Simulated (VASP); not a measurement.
# Vibrations of Bi2Te2Se at several levels of theory, part 2 of 3

How much do the zone-centre frequencies of Bi2Te2Se depend on the functional? The starting structure is a computed structure from the Materials Project.

VASP 6.6.1.

Results so far: LDA A1g (2) 150.2 cm⁻¹.

## Step 3: Modes with LDA at the given cell

Level of this step: LDA; plane waves and PAW (Bi_d, Te, Se) (VASP).

The atoms were first relaxed in the fixed cell, in a run that isn't shown.

File INCAR:

```
SYSTEM = Bi2Te2Se
PREC = Accurate
ENCUT = 450
EDIFF = 1E-08
NELM = 100
ISMEAR = 0
SIGMA = 0.03
LREAL = .FALSE.
ALGO = Normal
GGA = CA
NBANDS = 30
LORBIT = 11
LWAVE = .FALSE.
LCHARG = .FALSE.
KPAR = 8
IBRION = 6
NFREE = 2
POTIM = 0.015
NSW = 1
ISIF = 2
```

File POSCAR:

```
Bi2Te2Se
1.0
   -4.3219375234      0.0000000000      0.0000000000
    2.1609687617     -3.7429076889      0.0000000000
    2.1609687617      1.2476358963     10.5855712543
Bi Te Se
2 2 1
Direct
    0.7810350169      0.3905175084      0.1715525253
    0.2189649831      0.6094824916      0.8284474747
    0.5574477610      0.7787238805      0.3361716416
    0.4425522390      0.2212761195      0.6638283584
    0.0000000000      0.0000000000      0.0000000000
```

File KPOINTS:

```
Automatic mesh
0
Gamma
6 6 6
0 0 0
```

The projector-augmented-wave data sets are Bi_d, Te and Se (LDA family, release 64).

Started as:

```console
> mpirun -np 8 vasp_std
```

The log of the run:

```text
[banner, memory and clock lines left out]
running    8 mpi-ranks, on    1 nodes
[...]
[... a notice as in an earlier step ...]

 LDA part: xc-table for (Slater(with rela. corr.)+CA(PZ))
 , standard interpolation
 POSCAR, INCAR and KPOINTS ok, starting setup
[...]
entering main loop
       N       E                     dE             d eps       ncg     rms          rms(c)
DAV:   1     0.417777064620E+03    0.41778E+03   -0.20765E+04  1920   0.140E+03
DAV:   2     0.215753362559E+02   -0.39620E+03   -0.38250E+03  2112   0.368E+02
DAV:   3    -0.207696910135E+02   -0.42345E+02   -0.41039E+02  2458   0.137E+02
DAV:   4    -0.225656464456E+02   -0.17960E+01   -0.17848E+01  2216   0.306E+01
[...]
DAV:  13    -0.221604799008E+02   -0.49931E-08   -0.74583E-07  2452   0.459E-03    0.170E-03
DAV:  14    -0.221604798987E+02    0.20864E-08   -0.11589E-07  2228   0.177E-03    0.835E-04
DAV:  15    -0.221604799012E+02   -0.24947E-08   -0.12413E-08  1444   0.791E-04
   1 F= -.22160480E+02 E0= -.22160480E+02  d E =-.439592E-19
[... from here on, the cycles between the ionic steps are left out ...]
   2 F= -.22160182E+02 E0= -.22160182E+02  d E =-.196693E-19
   3 F= -.22160175E+02 E0= -.22160175E+02  d E =-.153717E-19
   4 F= -.22159610E+02 E0= -.22159610E+02  d E =-.811992E-19
   5 F= -.22159582E+02 E0= -.22159582E+02  d E =-.219686E-21
   6 F= -.22160082E+02 E0= -.22160082E+02  d E =-.107514E-19
   7 F= -.22160081E+02 E0= -.22160081E+02  d E =-.107566E-19
   8 F= -.22159816E+02 E0= -.22159816E+02  d E =-.246654E-19
   9 F= -.22159832E+02 E0= -.22159832E+02  d E =-.115111E-17
  10 F= -.22160151E+02 E0= -.22160151E+02  d E =-.942655E-20
  11 F= -.22160151E+02 E0= -.22160151E+02  d E =-.942750E-20
  12 F= -.22159948E+02 E0= -.22159948E+02  d E =-.456580E-20
  13 F= -.22159948E+02 E0= -.22159948E+02  d E =-.456106E-20
 Finite differences progress:
  Degree of freedom:   6/  6
  Displacement:        2/  2
  Total:              12/ 12
```

Wall time 5.6 min (8 MPI ranks of AMD EPYC 7R43, shared host); peak memory 6.1 GiB; 44 min of CPU time.

OUTCAR, selected parts (step 3):

```text
  Total       -2.2007135     -2.2007135     -1.8346683      0.0000000      0.0000000      0.0000000
  in kB      -20.5907512    -20.5907512    -17.1658867      0.0000000      0.0000000      0.0000000
  external PRESSURE =     -19.4491297 kB  Pullay stress =       0.0000000 kB

 POSITION                                       TOTAL-FORCE (eV/Angst)
 -----------------------------------------------------------------------------------
     -2.16097     -1.24764      1.81598         0.000000     -0.000000     -0.023903
      2.16097     -1.24764      8.76959         0.000000     -0.000000     -0.026411
      0.00000     -2.49527      3.55857         0.000000     -0.000000     -0.009574
     -0.00000     -0.00000      7.02700         0.000000     -0.000000     -0.011120
      0.00000      0.00000     -0.01500        -0.000000      0.000000      0.071008
 -----------------------------------------------------------------------------------
    total drift:                                0.000004      0.000002     -0.000078

  FREE ENERGIE OF THE ION-ELECTRON SYSTEM (eV)
  ---------------------------------------------------
  free  energy   TOTEN  =       -22.1599475190 eV

  energy  without entropy=      -22.1599475190  energy(sigma->0) =      -22.15994752

[... 1 part as in an earlier step ...]

[... 2 further parts left out ...]
[key lines of the parts left out:]
E-fermi :   4.7426
```

The last energy, forces and stress in OUTCAR belong to the last displaced cell, not to that of POSCAR.

With LDA at the given cell the modes are at the top A1g (2) 147.5, A2u (2) 140.3 cm⁻¹, at the bottom A1g (1) 52.8, Eg (1) 35.9 cm⁻¹, with 4 more of the listed ones between; the largest shift is -12.0 cm⁻¹, in A1g (1), from LDA.

## Step 4: Modes with PBEsol

PBEsol restores the gradient expansion of exchange and is tuned for the cells of solids. The cell comes from a relaxation at this level, not shown (158.14 Å³).

INCAR: that of step 3 with these lines changed.

```diff
@@ -9,3 +9,3 @@
 ALGO = Normal
-GGA = CA
+GGA = PS
 NBANDS = 30
```

File POSCAR:

```
Bi2Te2Se
1.0
   -4.2919001721      0.0000000000      0.0000000000
    2.1459500861     -3.7168945796      0.0000000000
    2.1459500861      1.2389648599      9.9132168665
Bi Te Se
2 2 1
Direct
    0.7892020141      0.3946010071      0.1838030212
    0.2107979859      0.6053989929      0.8161969788
    0.5747045811      0.7873522906      0.3620568717
    0.4252954189      0.2126477094      0.6379431283
    0.0000000000      0.0000000000      0.0000000000
```

KPOINTS is that of step 3.

The projector-augmented-wave data sets are Bi_d, Te and Se (PBE family, release 64).

Started as:

```console
> mpirun -np 8 vasp_std
```

The log of the run:

```text
[banner, memory and clock lines left out]
running    8 mpi-ranks, on    1 nodes
[...]
[... a notice as in an earlier step ...]

|                                                                             |
|               ----> ADVICE to this user running VASP <----                  |
|                                                                             |
|     You enforced a specific xc type in the INCAR file but a different       |
|     [... a line on the potential file left out ...]
|     I HOPE YOU KNOW WHAT YOU ARE DOING!                                     |
|                                                                             |

 LDA part: xc-table for (Slater+PW92), standard interpolation
 POSCAR, INCAR and KPOINTS ok, starting setup
[...]
entering main loop
       N       E                     dE             d eps       ncg     rms          rms(c)
DAV:   1     0.421580408946E+03    0.42158E+03   -0.20781E+04  1920   0.143E+03
DAV:   2     0.245167347067E+02   -0.39706E+03   -0.38344E+03  2064   0.382E+02
[...]
DAV:   4    -0.212903147003E+02   -0.18682E+01   -0.18557E+01  2208   0.303E+01
[...]
DAV:  15    -0.209669367879E+02    0.59598E-07   -0.13966E-07  1860   0.149E-03    0.628E-04
DAV:  16    -0.209669367985E+02   -0.10648E-07   -0.60519E-09  1194   0.722E-04    0.171E-04
DAV:  17    -0.209669367950E+02    0.34897E-08   -0.35900E-09  1152   0.359E-04
   1 F= -.20966937E+02 E0= -.20966860E+02  d E =-.153212E-03
[... from here on, the cycles between the ionic steps are left out ...]
   2 F= -.20966614E+02 E0= -.20966537E+02  d E =-.153286E-03
   3 F= -.20966600E+02 E0= -.20966524E+02  d E =-.153283E-03
   4 F= -.20966059E+02 E0= -.20966001E+02  d E =-.115348E-03
   5 F= -.20966100E+02 E0= -.20966037E+02  d E =-.124868E-03
   6 F= -.20966508E+02 E0= -.20966431E+02  d E =-.153146E-03
   7 F= -.20966508E+02 E0= -.20966431E+02  d E =-.153146E-03
   8 F= -.20966247E+02 E0= -.20966177E+02  d E =-.139183E-03
   9 F= -.20966290E+02 E0= -.20966223E+02  d E =-.133534E-03
  10 F= -.20966609E+02 E0= -.20966532E+02  d E =-.153238E-03
  11 F= -.20966609E+02 E0= -.20966532E+02  d E =-.153238E-03
  12 F= -.20966463E+02 E0= -.20966393E+02  d E =-.141747E-03
  13 F= -.20966464E+02 E0= -.20966393E+02  d E =-.141744E-03
 Finite differences progress:
  Degree of freedom:   6/  6
  Displacement:        2/  2
  Total:              12/ 12
```

Run time: 5.2 min. Hardware: 8 MPI ranks; peak memory 6 GiB.

From OUTCAR (step 4):

```text
  Total       -0.0000042     -0.0000042     -0.0016330     -0.0000000     -0.0000000     -0.0000000
  in kB       -0.0000425     -0.0000425     -0.0165445     -0.0000000     -0.0000000     -0.0000000
  external PRESSURE =      -0.0055432 kB  Pullay stress =       0.0000000 kB

 POSITION                                       TOTAL-FORCE (eV/Angst)
 -----------------------------------------------------------------------------------
     -2.14595     -1.23896      1.82208        -0.000000     -0.000000     -0.018816
      2.14595     -1.23896      8.09114        -0.000000     -0.000000     -0.016816
      0.00000     -2.47793      3.58915        -0.000000     -0.000000     -0.014815
     -0.00000      0.00000      6.32407        -0.000000     -0.000000     -0.012662
      0.00000      0.00000     -0.01500         0.000000      0.000000      0.063109
 -----------------------------------------------------------------------------------
    total drift:                               -0.000000     -0.000000      0.000161

  FREE ENERGIE OF THE ION-ELECTRON SYSTEM (eV)
  ---------------------------------------------------
  free  energy   TOTEN  =       -20.9664635004 eV

  energy  without entropy=      -20.9663217567  energy(sigma->0) =      -20.96639263

[... 1 part as in an earlier step ...]

[... 2 further parts left out ...]
[key lines of the parts left out:]
E-fermi :   5.8944
```

With PBEsol the modes are at the top A1g (2) 148.7, A2u (2) 133.3 cm⁻¹, at the bottom A1g (1) 61.7, Eg (1) 39.6 cm⁻¹, with 4 more of the listed ones between; the largest shift is -3.1 cm⁻¹, in A1g (1), from LDA.

## Step 5: Modes with PBE

PBE, the usual starting point, adds the gradient of the density. The cell comes from a relaxation at this level, not shown (173.57 Å³).

INCAR: that of step 4 with these lines changed.

```diff
@@ -9,3 +9,3 @@
 ALGO = Normal
-GGA = PS
+GGA = PE
 NBANDS = 30
```

File POSCAR:

```
Bi2Te2Se
1.0
   -4.3509321114      0.0000000000      0.0000000000
    2.1754660557     -3.7680177387      0.0000000000
    2.1754660557      1.2560059129     10.5869263824
Bi Te Se
2 2 1
Direct
    0.7839778889      0.3919889444      0.1759668333
    0.2160221111      0.6080110556      0.8240331667
    0.5620059401      0.7810029700      0.3430089101
    0.4379940599      0.2189970300      0.6569910899
    0.0000000000      0.0000000000      0.0000000000
```

KPOINTS is that of step 4.

Started as:

```console
> mpirun -np 8 vasp_std
```

The log of the run:

```text
[banner, memory and clock lines left out]
running    8 mpi-ranks, on    1 nodes
[...]
[... a notice as in an earlier step ...]

 LDA part: xc-table for (Slater+PW92), standard interpolation
 POSCAR, INCAR and KPOINTS ok, starting setup
[...]
entering main loop
       N       E                     dE             d eps       ncg     rms          rms(c)
DAV:   1     0.418331743123E+03    0.41833E+03   -0.20702E+04  1920   0.140E+03
DAV:   2     0.259058055156E+02   -0.39243E+03   -0.37937E+03  2068   0.370E+02
DAV:   3    -0.177226710082E+02   -0.43628E+02   -0.41825E+02  2486   0.139E+02
DAV:   4    -0.194996621533E+02   -0.17770E+01   -0.17674E+01  2142   0.296E+01
[...]
DAV:  14    -0.190893839899E+02   -0.22295E-06   -0.54545E-07  2084   0.347E-03    0.810E-04
DAV:  15    -0.190893839567E+02    0.33128E-07   -0.40502E-08  1964   0.125E-03    0.336E-04
DAV:  16    -0.190893839517E+02    0.50250E-08   -0.19975E-08  1788   0.799E-04
   1 F= -.19089384E+02 E0= -.19089384E+02  d E =-.354753E-17
[... from here on, the cycles between the ionic steps are left out ...]
   2 F= -.19089099E+02 E0= -.19089099E+02  d E =-.331323E-17
   3 F= -.19089106E+02 E0= -.19089106E+02  d E =-.342129E-17
   4 F= -.19088486E+02 E0= -.19088486E+02  d E =-.184962E-17
   5 F= -.19088532E+02 E0= -.19088532E+02  d E =-.267630E-16
   6 F= -.19088997E+02 E0= -.19088997E+02  d E =-.317546E-18
   7 F= -.19088997E+02 E0= -.19088997E+02  d E =-.316457E-18
   8 F= -.19088726E+02 E0= -.19088726E+02  d E =-.450515E-14
   9 F= -.19088727E+02 E0= -.19088727E+02  d E =-.294115E-20
  10 F= -.19089095E+02 E0= -.19089095E+02  d E =-.569399E-17
  11 F= -.19089095E+02 E0= -.19089095E+02  d E =-.569219E-17
  12 F= -.19088887E+02 E0= -.19088887E+02  d E =-.892691E-17
  13 F= -.19088887E+02 E0= -.19088887E+02  d E =-.891177E-17
 Finite differences progress:
  Degree of freedom:   6/  6
  Displacement:        2/  2
  Total:              12/ 12
```

Elapsed: 6.5 min, on 8 MPI ranks; peak memory 6.5 GiB.

Parts of OUTCAR (step 5):

```text
  Total       -0.0080216     -0.0080216      0.0001917     -0.0000000      0.0000000      0.0000000
  in kB       -0.0740465     -0.0740465      0.0017698     -0.0000000      0.0000000      0.0000000
  external PRESSURE =      -0.0487744 kB  Pullay stress =       0.0000000 kB

 POSITION                                       TOTAL-FORCE (eV/Angst)
 -----------------------------------------------------------------------------------
     -2.17547     -1.25601      1.86295         0.000000     -0.000000     -0.024418
      2.17547     -1.25601      8.72398        -0.000000     -0.000000     -0.021639
     -0.00000     -2.51201      3.63141        -0.000000     -0.000000     -0.008693
      0.00000     -0.00000      6.95552        -0.000000     -0.000000     -0.011494
      0.00000      0.00000     -0.01500         0.000000      0.000000      0.066244
 -----------------------------------------------------------------------------------
    total drift:                                0.000000      0.000000     -0.000117

  FREE ENERGIE OF THE ION-ELECTRON SYSTEM (eV)
  ---------------------------------------------------
  free  energy   TOTEN  =       -19.0888871606 eV

  energy  without entropy=      -19.0888871606  energy(sigma->0) =      -19.08888716

[... 1 part as in an earlier step ...]

[... 2 further parts left out ...]
[key lines of the parts left out:]
E-fermi :   4.8190
```

With PBE the modes are at the top A1g (2) 146.9, A2u (2) 138.1 cm⁻¹, at the bottom A1g (1) 55.2, Eg (1) 34.2 cm⁻¹, with 4 more of the listed ones between; the largest shift is -9.6 cm⁻¹, in Eu (1), from LDA.

## Step 6: Modes with PBEsol + D3(BJ)

D3 with Becke-Johnson damping keeps a finite attraction at short range. The cell comes from a relaxation at this level, not shown (149.93 Å³).

INCAR: that of step 5 with these lines changed.

```diff
@@ -9,3 +9,4 @@
 ALGO = Normal
-GGA = PE
+GGA = PS
+IVDW = 12
 NBANDS = 30
```

File POSCAR:

```
Bi2Te2Se
1.0
   -4.2336264637      0.0000000000      0.0000000000
    2.1168132319     -3.6664280678      0.0000000000
    2.1168132319      1.2221426893      9.6591904919
Bi Te Se
2 2 1
Direct
    0.7910042760      0.3955021380      0.1865064139
    0.2089957240      0.6044978620      0.8134935861
    0.5800707975      0.7900353988      0.3701061962
    0.4199292025      0.2099646012      0.6298938038
    0.0000000000      0.0000000000      0.0000000000
```

KPOINTS is that of step 5.

Started as:

```console
> mpirun -np 8 vasp_std
```

The log of the run:

```text
[banner, memory and clock lines left out]
running    8 mpi-ranks, on    1 nodes
[...]
[... a notice as in an earlier step ...]

 [... a notice as in an earlier step ...]

 LDA part: xc-table for (Slater+PW92), standard interpolation
 POSCAR, INCAR and KPOINTS ok, starting setup
[...]
entering main loop
       N       E                     dE             d eps       ncg     rms          rms(c)
DAV:   1     0.423798419038E+03    0.42380E+03   -0.20841E+04  1928   0.146E+03
DAV:   2     0.254405932239E+02   -0.39836E+03   -0.38508E+03  2052   0.385E+02
DAV:   3    -0.192933537219E+02   -0.44734E+02   -0.42405E+02  2470   0.141E+02
DAV:   4    -0.211842262870E+02   -0.18909E+01   -0.18795E+01  2226   0.303E+01
[...]
DAV:  15    -0.209101291853E+02    0.10062E-06   -0.17369E-07  1910   0.190E-03    0.618E-04
DAV:  16    -0.209101291984E+02   -0.13109E-07   -0.12197E-08  1482   0.949E-04    0.188E-04
DAV:  17    -0.209101292084E+02   -0.99999E-08   -0.31214E-09  1086   0.399E-04
   1 F= -.23140215E+02 E0= -.23140211E+02  d E =-.681600E-05
[... from here on, the cycles between the ionic steps are left out ...]
   2 F= -.23139842E+02 E0= -.23139838E+02  d E =-.686538E-05
   3 F= -.23139836E+02 E0= -.23139833E+02  d E =-.686399E-05
   4 F= -.23139299E+02 E0= -.23139297E+02  d E =-.319117E-05
   5 F= -.23139290E+02 E0= -.23139286E+02  d E =-.904653E-05
   6 F= -.23139734E+02 E0= -.23139731E+02  d E =-.676818E-05
   7 F= -.23139734E+02 E0= -.23139730E+02  d E =-.677139E-05
   8 F= -.23139430E+02 E0= -.23139425E+02  d E =-.955777E-05
   9 F= -.23139494E+02 E0= -.23139492E+02  d E =-.392037E-05
  10 F= -.23139842E+02 E0= -.23139838E+02  d E =-.683101E-05
  11 F= -.23139842E+02 E0= -.23139838E+02  d E =-.683037E-05
  12 F= -.23139705E+02 E0= -.23139702E+02  d E =-.633621E-05
  13 F= -.23139705E+02 E0= -.23139702E+02  d E =-.633606E-05
 Finite differences progress:
  Degree of freedom:   6/  6
  Displacement:        2/  2
  Total:              12/ 12
```

Elapsed: 7.1 min, on 8 MPI ranks; peak memory 5.7 GiB.

OUTCAR, selected parts (step 6):

```text
 Edisp (eV)   -2.23009

 Edisp (eV)   -2.23009

  Total       0.00586     0.00586     0.00694    -0.00000     0.00000     0.00000
  in kB       0.06258     0.06258     0.07420    -0.00000     0.00000     0.00000
  external pressure =        0.07 kB  Pullay stress =        0.00 kB

 POSITION                                       TOTAL-FORCE (eV/Angst)
 -----------------------------------------------------------------------------------
     -2.11681     -1.22214      1.80150        -0.000000     -0.000000     -0.018912
      2.11681     -1.22214      7.85769        -0.000000     -0.000000     -0.020735
      0.00000     -2.44429      3.57493        -0.000000     -0.000000     -0.015348
      0.00000      0.00000      6.08426        -0.000000     -0.000000     -0.012949
      0.00000      0.00000     -0.01500         0.000000      0.000000      0.067943
 -----------------------------------------------------------------------------------
    total drift:                                0.000000      0.000000      0.000215

  FREE ENERGIE OF THE ION-ELECTRON SYSTEM (eV)
  ---------------------------------------------------
  free  energy   TOTEN  =       -23.1397047145 eV

  energy  without entropy=      -23.1396983784  energy(sigma->0) =      -23.13970155

[... 1 part as in an earlier step ...]

[... 2 further parts left out ...]
[key lines of the parts left out:]
E-fermi :   6.6378
```

With PBEsol + D3(BJ) the modes are at the top A1g (2) 154.5, A2u (2) 138.9 cm⁻¹, at the bottom A1g (1) 70.5, Eg (1) 44.4 cm⁻¹, with 4 more of the listed ones between; the largest shift is +6.4 cm⁻¹, in Eu (1), from LDA.

[end of part 2 of 3]

[Lines on the potential files, build, host, timing and source positions are cut from VASP's logs without a mark.]

[Logs are printed without paths, hosts, clocks, repeated set-up lines and the standing remarks that a program may print on its own settings, such as how far it seeks lower states.]

[Hosts, paths, dates, database ids (printed as entryN), source tags and the programs' standing remarks are cut or masked in the printed files.]
